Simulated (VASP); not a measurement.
# Sr4In2Pt3 (a cell with a defect): single point with PBE

The system is Sr4In2Pt3 (a cell with a defect).

```
Pt In Sr
1.0
     5.13401    2.99500    0.00000
     5.13401   -2.99500    0.00000
     1.89176    0.00000   -8.08463
Pt In Sr
3 2 4
Direct
  0.27326 0.00516 0.99482
  0.72438 0.00421 0.99449
  0.00619 0.72360 0.50191
  0.14714 0.85044 0.74858
  0.85526 0.13710 0.25100
  0.50079 0.20270 0.64462
  0.79154 0.51004 0.85372
  0.50716 0.78327 0.34775
  0.20449 0.49765 0.15172
```

- Program: VASP 6.6.1
- Task: single point
- Functional: PBE
- Potentials or basis: VASP PAW PBE potentials, release 64 (Pt, In_d, Sr_sv)
- Cutoff: 520 eV
- k mesh: 3 × 3 × 2
- Occupations: gaussian, width 0.1 eV
- Spin: no spin polarisation

```
Pressure               : 1.7 GPa
Largest force          : 0.012 eV/Å
Band gap on the k mesh : none (metal or under the smearing width)
```

Forces on the atoms (eV/Å):
```
Pt   0.009  0.006 -0.002
Pt  -0.009 -0.005 -0.005
Pt  -0.004  0.001  0.003
In   0.002  0.002  0.003
In   0.002 -0.004 -0.002
Sr   0.000 -0.004  0.002
Sr   0.000 -0.004  0.004
Sr   0.003  0.004  0.000
Sr  -0.002  0.004 -0.003
```

Stress tensor (GPa, compression positive):
```
 2.21 -1.07 -0.70
-1.07  1.31 -0.07
-0.70 -0.07  1.54
```

Levels at points of the mesh, in eV from the Fermi level:
```
           k point  band 46  band 47  band 48  band 49  band 50  band 51
(0.00, 0.00, 0.00)    -0.51    -0.14    -0.05     0.25     0.47     0.73
(0.00, 0.00, 0.50)    -0.15    -0.11    -0.03     0.29     0.46     0.75
```

It took 5.3 min on 1 thread of AMD EPYC 9R14 (Zen 4), with other jobs on the host, peak memory 0.43 GiB.

Caveat: the k mesh is coarse (spacing up to 0.41 Å⁻¹), so the values aren't converged. Spin-orbit coupling is left out, which matters for the levels of Pt.
